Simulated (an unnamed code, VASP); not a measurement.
# CoCuAs2: VASP beside the unnamed code

Wanted: the spread between two codes on one cell, functional and k mesh. The cell is invented: As first built, before any earlier steps moved the atoms: it takes the CoNiAs2 structure with some of its atoms replaced by other elements, volume scaled by an estimate. It may not be a known or stable phase. The cell comes out of the VASP series on this material, whose earlier steps may have relaxed, scaled or displaced it; both programs get it as it stands.

Main program and level: unnamed code; plane waves, with VASP 6.6.1 beside it; relaxation of cell and atoms at PBE, DFT+U.

### Step 1. The starting structure

Symmetry: P-3m1, No. 164, trigonal system. Conventional cell: a = 3.778 Å, b = 3.778 Å, c = 5.002 Å, α = 90.00°, β = 90.00°, γ = 120.00°. As has 3 Co at 2.43 Å and 3 Cu at 2.61 Å nearest. Cu has 2 Co at 2.50 Å and 6 As at 2.61 Å nearest. Nearest to Co lie 6 As at 2.43 Å and 2 Cu at 2.50 Å. As first built, before any earlier steps moved the atoms: sites of the CoNiAs2 structure (space group 164) filled with other elements, volume scaled by an estimate. Farther neighbours are not listed.

### Step 2. VASP: relaxation of cell and atoms, PBE, DFT+U

The relaxed volume is the usual yardstick between codes: its relative difference is about their pressure difference at one cell divided by the bulk modulus.

Lines of VASP's logs that name or quote its potential files are left out.

Input file INCAR:

```
SYSTEM = CoCuAs2
PREC = Accurate
ENCUT = 400
EDIFF = 1E-06
NELM = 100
ISMEAR = 0
SIGMA = 0.05
LREAL = .FALSE.
ALGO = Normal
GGA = PE
NBANDS = 23
ISPIN = 2
MAGMOM = 0 0 0.6 -2
LDAU = .TRUE.
LDAUTYPE = 2
LDAUL = -1 2 2
LDAUU = 0 5 4.5
LDAUJ = 0 0 0
LDAUPRINT = 1
LASPH = .TRUE.
LMAXMIX = 4
LORBIT = 11
LWAVE = .FALSE.
LCHARG = .FALSE.
KPAR = 2
IBRION = 2
NSW = 60
ISIF = 3
EDIFFG = -0.01
```

Input file POSCAR:

```
CoCuAs2
1.0
    3.7778510111      0.0000000000      0.0000000000
   -1.8889255055      3.2717150692      0.0000000000
    0.0000000000      0.0000000000      5.0019364430
As Cu Co
2 1 1
Direct
    0.6666666700      0.3333333300      0.2864302301
    0.3333333300      0.6666666700      0.7135697699
    0.0000000000      0.0000000000      0.0000000000
    0.0000000000      0.0000000000      0.5000000000
```

Input file KPOINTS:

```
Automatic mesh
0
Gamma
6 6 4
0 0 0
```

PAW data sets: As, Cu and Co (PBE family, release 64).

On the command line:

```console
$ mpirun -np 2 vasp_std
```

Numbers of over 12 decimals in the logs are rounded to 6 here.

Output:

```text
[banner, memory and clock lines left out]
running    2 mpi-ranks, on    1 nodes
 distrk:  each k-point on    1 cores,    2 groups
 distr:  one band on    1 cores,    1 groups

 POSCAR found type information on POSCAR AsCuCo
 POSCAR found :  3 types and       4 ions
 LDA part: xc-table for (Slater+PW92), standard interpolation
 POSCAR, INCAR and KPOINTS ok, starting setup
 FFT: planning ... GRIDC
 FFT: planning ... GRID_SOFT
 FFT: planning ... GRID
 WAVECAR not read
 entering main loop
       N       E                     dE             d eps       ncg     rms          rms(c)
DAV:   1     0.180978611881E+03    0.18098E+03   -0.11009E+04  2216   0.125E+03
DAV:   2    -0.332131938600E+01   -0.18430E+03   -0.17406E+03  2250   0.277E+02
DAV:   3    -0.153130026879E+02   -0.11992E+02   -0.11559E+02  2808   0.885E+01
DAV:   4    -0.156189024162E+02   -0.30590E+00   -0.30531E+00  2474   0.133E+01
DAV:   5    -0.156286731847E+02   -0.97708E-02   -0.97691E-02  3149   0.262E+00    0.121E+01
DAV:   6    -0.178143094937E+02   -0.21856E+01   -0.22272E+01  2425   0.848E+01    0.174E+01
DAV:   7    -0.150366983268E+02    0.27776E+01   -0.98173E+00  2631   0.669E+01    0.410E+00
DAV:   8    -0.150610179048E+02   -0.24320E-01   -0.15265E+00  2959   0.359E+01    0.246E+00
DAV:   9    -0.151104535636E+02   -0.49436E-01   -0.51653E-01  3732   0.181E+01    0.184E+00
DAV:  10    -0.151301186843E+02   -0.19665E-01   -0.83820E-02  3241   0.506E+00    0.994E-01
DAV:  11    -0.151499546334E+02   -0.19836E-01   -0.29730E-02  3723   0.242E+00    0.545E-01
DAV:  12    -0.151650310298E+02   -0.15076E-01   -0.39911E-02  3871   0.273E+00    0.256E-01
DAV:  13    -0.151691708740E+02   -0.41398E-02   -0.10115E-02  3921   0.106E+00    0.183E-01
DAV:  14    -0.151713241861E+02   -0.21533E-02   -0.89138E-03  3689   0.124E+00    0.801E-02
[...]
DAV:  37    -0.151706570151E+02   -0.25161E-03   -0.49473E-04  3207   0.180E-01    0.675E-02
DAV:  38    -0.151704527025E+02    0.20431E-03   -0.32319E-04  3079   0.144E-01    0.620E-02
DAV:  39    -0.151704860676E+02   -0.33365E-04   -0.10235E-05  2270   0.279E-02    0.616E-02
DAV:  40    -0.151706715500E+02   -0.18548E-03   -0.27305E-04  3208   0.132E-01    0.645E-02
DAV:  41    -0.151707508496E+02   -0.79300E-04   -0.55979E-05  3438   0.583E-02    0.654E-02
DAV:  42    -0.151706144543E+02    0.13640E-03   -0.13333E-04  3059   0.908E-02    0.630E-02
DAV:  43    -0.151706497541E+02   -0.35300E-04   -0.95114E-06  1730   0.244E-02    0.637E-02
DAV:  44    -0.151706498364E+02   -0.82297E-07   -0.32111E-07  1143   0.473E-03
   1 F= -.15170650E+02 E0= -.15169516E+02  d E =-.151706E+02  mag=    -0.9495
[...]
3 F= -.15169335E+02 E0= -.15168151E+02  d E =0.131497E-02  mag=    -0.9689
[...]
4 F= -.15169678E+02 E0= -.15168545E+02  d E =0.971815E-03  mag=    -0.9992
[...]
5 F= -.15169736E+02 E0= -.15168602E+02  d E =0.913769E-03  mag=    -0.9965
[...]
6 F= -.15169777E+02 E0= -.15168667E+02  d E =0.872806E-03  mag=    -1.0006
 curvature:  -0.20 expect dE=-0.179E-04 dE for cont linesearch -0.169E-04
 ZBRENT: bisectioning
 opt :   0.0570  next Energy=   -15.169801 (dE= 0.849E-03)
 bond charge predicted
       N       E                     dE             d eps       ncg     rms          rms(c)
DAV:   1    -0.151699059420E+02   -0.12826E-03   -0.15068E-03  2523   0.796E-01    0.888E-02
DAV:   2    -0.151699569779E+02   -0.51036E-04   -0.13263E-03  2524   0.852E-01    0.113E-01
DAV:   3    -0.151698183662E+02    0.13861E-03   -0.58582E-04  2718   0.581E-01    0.372E-02
DAV:   4    -0.151698030531E+02    0.15313E-04   -0.78057E-05  2698   0.327E-01    0.130E-02
DAV:   5    -0.151698019188E+02    0.11343E-05   -0.13415E-05  3332   0.700E-02    0.502E-03
DAV:   6    -0.151698021782E+02   -0.25948E-06   -0.14208E-06  1104   0.265E-02
   7 F= -.15169802E+02 E0= -.15168691E+02  d E =0.847658E-03  mag=    -0.9982
 curvature:  -0.29 expect dE=-0.435E-05 dE for cont linesearch -0.331E-05
 trial: gam= 0.00000 g(F)=  0.881E-07 g(S)=  0.151E-04 ort =-0.161E-03 (trialstep = 0.811E+00)
 search vector abs. value=  0.152E-04
 reached required accuracy - stopping structural energy minimisation
```

Parts of OUTCAR (step 2):

```text
ion  position               nearest neighbor table
   1  0.667  0.333  0.286-   4 2.43   4 2.43   4 2.43   3 2.61   3 2.61   3 2.61
   2  0.333  0.667  0.714-   4 2.43   4 2.43   4 2.43   3 2.61   3 2.61   3 2.61
   3  0.000  0.000  0.000-   4 2.50   4 2.50   1 2.61   2 2.61   1 2.61   2 2.61   1 2.61   2 2.61

  LATTYP: Found a hexagonal cell.
 ALAT       =     3.7778510111
 C/A-ratio  =     1.3240163332

 Subroutine GETGRP returns: Found 12 space group operations
 (whereof 12 operations were pure point group operations)

The static configuration has the point symmetry D_3d.

 Found     24 irreducible k-points:

   k-points           NKPTS =     24   k-points in BZ     NKDIM =     24   number of bands    NBANDS=     23

   dimension x,y,z NGX =    28 NGY =   28 NGZ =   36
   dimension x,y,z NGXF=    56 NGYF=   56 NGZF=   72

   ENCUT  =  400.0 eV  29.40 Ry    5.42 a.u.   6.16  6.16  8.16*2*pi/ulx,y,z

   NELECT =      30.0000    total number of electrons

 k-points in reciprocal lattice and weights: Automatic mesh
   0.00000000  0.00000000  0.00000000       0.007
   0.16666667  0.00000000  0.00000000       0.042
   0.33333333  0.00000000  0.00000000       0.042
   0.50000000  0.00000000  0.00000000       0.021
   0.16666667  0.16666667  0.00000000       0.042
   0.33333333  0.16666667  0.00000000       0.083
   0.33333333  0.33333333  0.00000000       0.014
   0.00000000  0.00000000  0.25000000       0.014
   0.16666667  0.00000000  0.25000000       0.042
[...]
0.33333333  0.16666667  0.50000000       0.083
   0.33333333  0.33333333  0.50000000       0.014

atom =   3  type =  2  l = 2

 onsite density matrix

spin component  1

  0.9342  0.0000 -0.0000 -0.0091 -0.0000
  0.0000  0.9498 -0.0000  0.0000 -0.0091
 -0.0000 -0.0000  0.9085  0.0000  0.0000
 -0.0091  0.0000  0.0000  0.9498 -0.0000
 -0.0000 -0.0091  0.0000 -0.0000  0.9342

spin component  2

  0.9392  0.0000 -0.0000 -0.0095 -0.0000
  0.0000  0.9375 -0.0000  0.0000 -0.0095
 -0.0000 -0.0000  0.9419  0.0000  0.0000
 -0.0095  0.0000  0.0000  0.9375 -0.0000
 -0.0000 -0.0095  0.0000 -0.0000  0.9392

 occupancies and eigenvectors

  o =  0.9085  v =  0.0000 -0.0000  1.0000  0.0000 -0.0000  0.0000  0.0000  0.0000  0.0000  0.0000      0.0000  0.0000  0.0000  0.0000  0.0000  0.0000  0.0000  0.0000  0.0000  0.0000
  o =  0.9288  v =  0.0000  0.0000  0.0000  0.0000  0.0000  0.6739 -0.0002  0.0000  0.7389 -0.0001      0.0000  0.0000  0.0000  0.0000  0.0000  0.0000  0.0000  0.0000  0.0000  0.0000
  o =  0.9288  v =  0.0000  0.0000  0.0000  0.0000  0.0000 -0.0001 -0.7389  0.0000 -0.0002 -0.6739      0.0000  0.0000  0.0000  0.0000  0.0000  0.0000  0.0000  0.0000  0.0000  0.0000
  o =  0.9300  v = -0.9086  0.0001  0.0000 -0.4176  0.0002  0.0000  0.0000  0.0000  0.0000  0.0000      0.0000  0.0000  0.0000  0.0000  0.0000  0.0000  0.0000  0.0000  0.0000  0.0000
  o =  0.9300  v =  0.0002  0.4176  0.0000  0.0001  0.9086  0.0000  0.0000  0.0000  0.0000  0.0000      0.0000  0.0000  0.0000  0.0000  0.0000  0.0000  0.0000  0.0000  0.0000  0.0000
  o =  0.9419  v =  0.0000  0.0000  0.0000  0.0000  0.0000  0.0000  0.0000  1.0000 -0.0000 -0.0000      0.0000  0.0000  0.0000  0.0000  0.0000  0.0000  0.0000  0.0000  0.0000  0.0000
  o =  0.9479  v =  0.0000  0.0000  0.0000  0.0000  0.0000  0.7389  0.0001 -0.0000 -0.6739 -0.0002      0.0000  0.0000  0.0000  0.0000  0.0000  0.0000  0.0000  0.0000  0.0000  0.0000
  o =  0.9479  v =  0.0000  0.0000  0.0000  0.0000  0.0000  0.0002 -0.6739  0.0000 -0.0001  0.7389      0.0000  0.0000  0.0000  0.0000  0.0000  0.0000  0.0000  0.0000  0.0000  0.0000
  o =  0.9539  v =  0.4176  0.0002 -0.0000 -0.9086 -0.0001  0.0000  0.0000  0.0000  0.0000  0.0000      0.0000  0.0000  0.0000  0.0000  0.0000  0.0000  0.0000  0.0000  0.0000  0.0000
  o =  0.9539  v =  0.0001 -0.9086  0.0000 -0.0002  0.4176  0.0000  0.0000  0.0000  0.0000  0.0000      0.0000  0.0000  0.0000  0.0000  0.0000  0.0000  0.0000  0.0000  0.0000  0.0000

atom =   4  type =  3  l = 2

 onsite density matrix

spin component  1

  0.7008 -0.0000 -0.0000  0.2558 -0.0000
 -0.0000  0.5889  0.0000  0.0000  0.2558
 -0.0000  0.0000  0.5417 -0.0000  0.0000
  0.2558  0.0000 -0.0000  0.5889  0.0000
 -0.0000  0.2558  0.0000  0.0000  0.7008

spin component  2

  0.8700 -0.0000 -0.0000  0.0434 -0.0000
 -0.0000  0.8886  0.0000  0.0000  0.0434
 -0.0000  0.0000  0.9128 -0.0000  0.0000
  0.0434  0.0000 -0.0000  0.8886  0.0000
 -0.0000  0.0434  0.0000  0.0000  0.8700

 occupancies and eigenvectors

  o =  0.3831  v =  0.6270  0.0002  0.0000 -0.7790 -0.0001  0.0000  0.0000  0.0000  0.0000  0.0000      0.0000  0.0000  0.0000  0.0000  0.0000  0.0000  0.0000  0.0000  0.0000  0.0000
  o =  0.3831  v =  0.0001 -0.7790 -0.0000 -0.0002  0.6270  0.0000  0.0000  0.0000  0.0000  0.0000      0.0000  0.0000  0.0000  0.0000  0.0000  0.0000  0.0000  0.0000  0.0000  0.0000
  o =  0.5417  v =  0.0000 -0.0000  1.0000  0.0000 -0.0000  0.0000  0.0000  0.0000  0.0000  0.0000      0.0000  0.0000  0.0000  0.0000  0.0000  0.0000  0.0000  0.0000  0.0000  0.0000
  o =  0.8350  v =  0.0000  0.0000  0.0000  0.0000  0.0000  0.7776  0.0001  0.0000 -0.6288 -0.0002      0.0000  0.0000  0.0000  0.0000  0.0000  0.0000  0.0000  0.0000  0.0000  0.0000
  o =  0.8350  v =  0.0000  0.0000  0.0000  0.0000  0.0000  0.0002 -0.6288 -0.0000 -0.0001  0.7776      0.0000  0.0000  0.0000  0.0000  0.0000  0.0000  0.0000  0.0000  0.0000  0.0000
  o =  0.9067  v = -0.7790  0.0001  0.0000 -0.6270  0.0002  0.0000  0.0000  0.0000  0.0000  0.0000      0.0000  0.0000  0.0000  0.0000  0.0000  0.0000  0.0000  0.0000  0.0000  0.0000
  o =  0.9067  v =  0.0002  0.6270  0.0000  0.0001  0.7790  0.0000  0.0000  0.0000  0.0000  0.0000      0.0000  0.0000  0.0000  0.0000  0.0000  0.0000  0.0000  0.0000  0.0000  0.0000
  o =  0.9128  v =  0.0000  0.0000  0.0000  0.0000  0.0000  0.0000 -0.0000  1.0000  0.0000 -0.0000      0.0000  0.0000  0.0000  0.0000  0.0000  0.0000  0.0000  0.0000  0.0000  0.0000
  o =  0.9237  v =  0.0000  0.0000  0.0000  0.0000  0.0000  0.6288 -0.0002 -0.0000  0.7776 -0.0001      0.0000  0.0000  0.0000  0.0000  0.0000  0.0000  0.0000  0.0000  0.0000  0.0000
  o =  0.9237  v =  0.0000  0.0000  0.0000  0.0000  0.0000  0.0001  0.7776  0.0000  0.0002  0.6288      0.0000  0.0000  0.0000  0.0000  0.0000  0.0000  0.0000  0.0000  0.0000  0.0000

 average (electrostatic) potential at core
       1 -48.0878       2 -48.0878       3 -63.4156       4 -81.1066

 E-fermi :   6.8272

 spin component 1
 k-point     1 :       0.0000    0.0000    0.0000
  band No.  band energies     occupation
    ...
      8       2.7254      1.00000
      9       3.9280      1.00000
     10       3.9280      1.00000
     11       5.6329      1.00000
     12       5.6329      1.00000
     13       7.2302      0.00000
     14       7.2302      0.00000
     15       7.4633      0.00000
     16       8.8993      0.00000
     17      10.0425      0.00000
    ...

 k-point     2 :       0.1667    0.0000    0.0000
  band No.  band energies     occupation
    ...
     10       3.9690      1.00000
     11       5.3704      1.00000
     12       5.5015      1.00000
     13       5.6209      1.00000
     14       6.6853      0.99997
     15       7.4089      0.00000
     16       8.9589      0.00000
     17       9.4487      0.00000
     18      10.4098      0.00000
     19      11.9564      0.00000
    ...

 k-point     3 :       0.3333    0.0000    0.0000
  band No.  band energies     occupation
    ...
     11       4.2371      1.00000
     12       4.9079      1.00000
     13       5.0707      1.00000
     14       6.0709      1.00000
     15       6.7648      0.96124
     16       7.6669      0.00000
     17       9.2792      0.00000
     18      10.8117      0.00000
     19      11.3365      0.00000
     20      12.8969      0.00000
    ...

 k-point     4 :       0.5000    0.0000    0.0000
  band No.  band energies     occupation
    ...
     11       4.1351      1.00000
     12       4.2906      1.00000
     13       4.7538      1.00000
     14       5.6042      1.00000
     15       5.9293      1.00000
     16       7.2729      0.00000
     17       9.0984      0.00000
     18      10.9410      0.00000
     19      11.0917      0.00000
     20      12.3596      0.00000
    ...

 k-point     5 :       0.1667    0.1667    0.0000
  band No.  band energies     occupation
    ...
     10       3.5735      1.00000
     11       4.8191      1.00000
     12       5.1623      1.00000
     13       5.3523      1.00000
     14       5.9764      1.00000
     15       7.1015      0.00000
     16       8.4875      0.00000
     17       9.3421      0.00000
     18       9.6182      0.00000
     19      12.2157      0.00000
    ...

 k-point     6 :       0.3333    0.1667    0.0000
  band No.  band energies     occupation
    ...
     11       4.6279      1.00000
     12       4.8478      1.00000
     13       4.9105      1.00000
     14       5.6426      1.00000
     15       6.2310      1.00000
     16       7.1419      0.00000
     17       8.9819      0.00000
     18       9.4651      0.00000
     19      11.3279      0.00000
     20      12.3614      0.00000
    ...

  Total       -0.0099326     -0.0099326     -0.0324650     -0.0000000      0.0000000     -0.0000000
  in kB       -0.2572734     -0.2572734     -0.8409035     -0.0000000      0.0000000     -0.0000000
  external PRESSURE =      -0.4518168 kB  Pullay stress =       0.0000000 kB

  energy-cutoff  :      400.00
  volume of cell :       61.86
      direct lattice vectors                 reciprocal lattice vectors
     3.778464211  0.000000000 -0.000000000     0.264657793  0.152800242  0.000000000
    -1.889232105  3.272246116  0.000000000    -0.000000000  0.305600485 -0.000000000
    -0.000000000  0.000000000  5.002869338     0.000000000 -0.000000000  0.199885292

 POSITION                                       TOTAL-FORCE (eV/Angst)
 -----------------------------------------------------------------------------------
      1.88923      1.09075      1.43302        -0.000000      0.000000      0.000956
     -0.00000      2.18150      3.56985        -0.000000     -0.000000     -0.000956
      0.00000      0.00000      0.00000         0.000000     -0.000000      0.000000
     -0.00000      0.00000      2.50143         0.000000      0.000000      0.000000
 -----------------------------------------------------------------------------------
    total drift:                               -0.000000     -0.000000      0.000000

  FREE ENERGIE OF THE ION-ELECTRON SYSTEM (eV)
  ---------------------------------------------------
  free  energy   TOTEN  =       -15.1698021782 eV

  energy  without entropy=      -15.1675801744  energy(sigma->0) =      -15.16869118

 reached required accuracy - stopping structural energy minimisation

 total charge
# of ion       s       p       d       tot
------------------------------------------
    1        1.250   1.415   0.059   2.723
    2        1.250   1.415   0.059   2.723
    3        0.389   0.339   9.350  10.078
    4        0.431   0.513   7.518   8.462
--------------------------------------------------
tot          3.319   3.681  16.985  23.985

 magnetization (x)
# of ion       s       p       d       tot
------------------------------------------
    1       -0.008   0.092   0.001   0.086
    2       -0.008   0.092   0.001   0.086
    3        0.002   0.022  -0.019   0.005
    4       -0.006  -0.011  -1.309  -1.326
--------------------------------------------------
tot         -0.019   0.194  -1.325  -1.150

[... 6 further parts left out ...]
```

The magnetic state follows from one typed start and may not be the lowest. A U on the itinerant d states of such a compound is hard to justify; it moves the bands at the Fermi level and favours large moments.

(Part 1 of 2 ends here.)

[Lines on the potential files, build, host, timing and source positions are cut from VASP's logs without a mark.]

[Logs are printed without paths, hosts, clocks, repeated set-up lines and the standing remarks that a program may print on its own settings, such as how far it seeks lower states.]

[Hosts, paths, dates, database ids (printed as entryN), source tags and the programs' standing remarks are cut or masked in the printed files.]
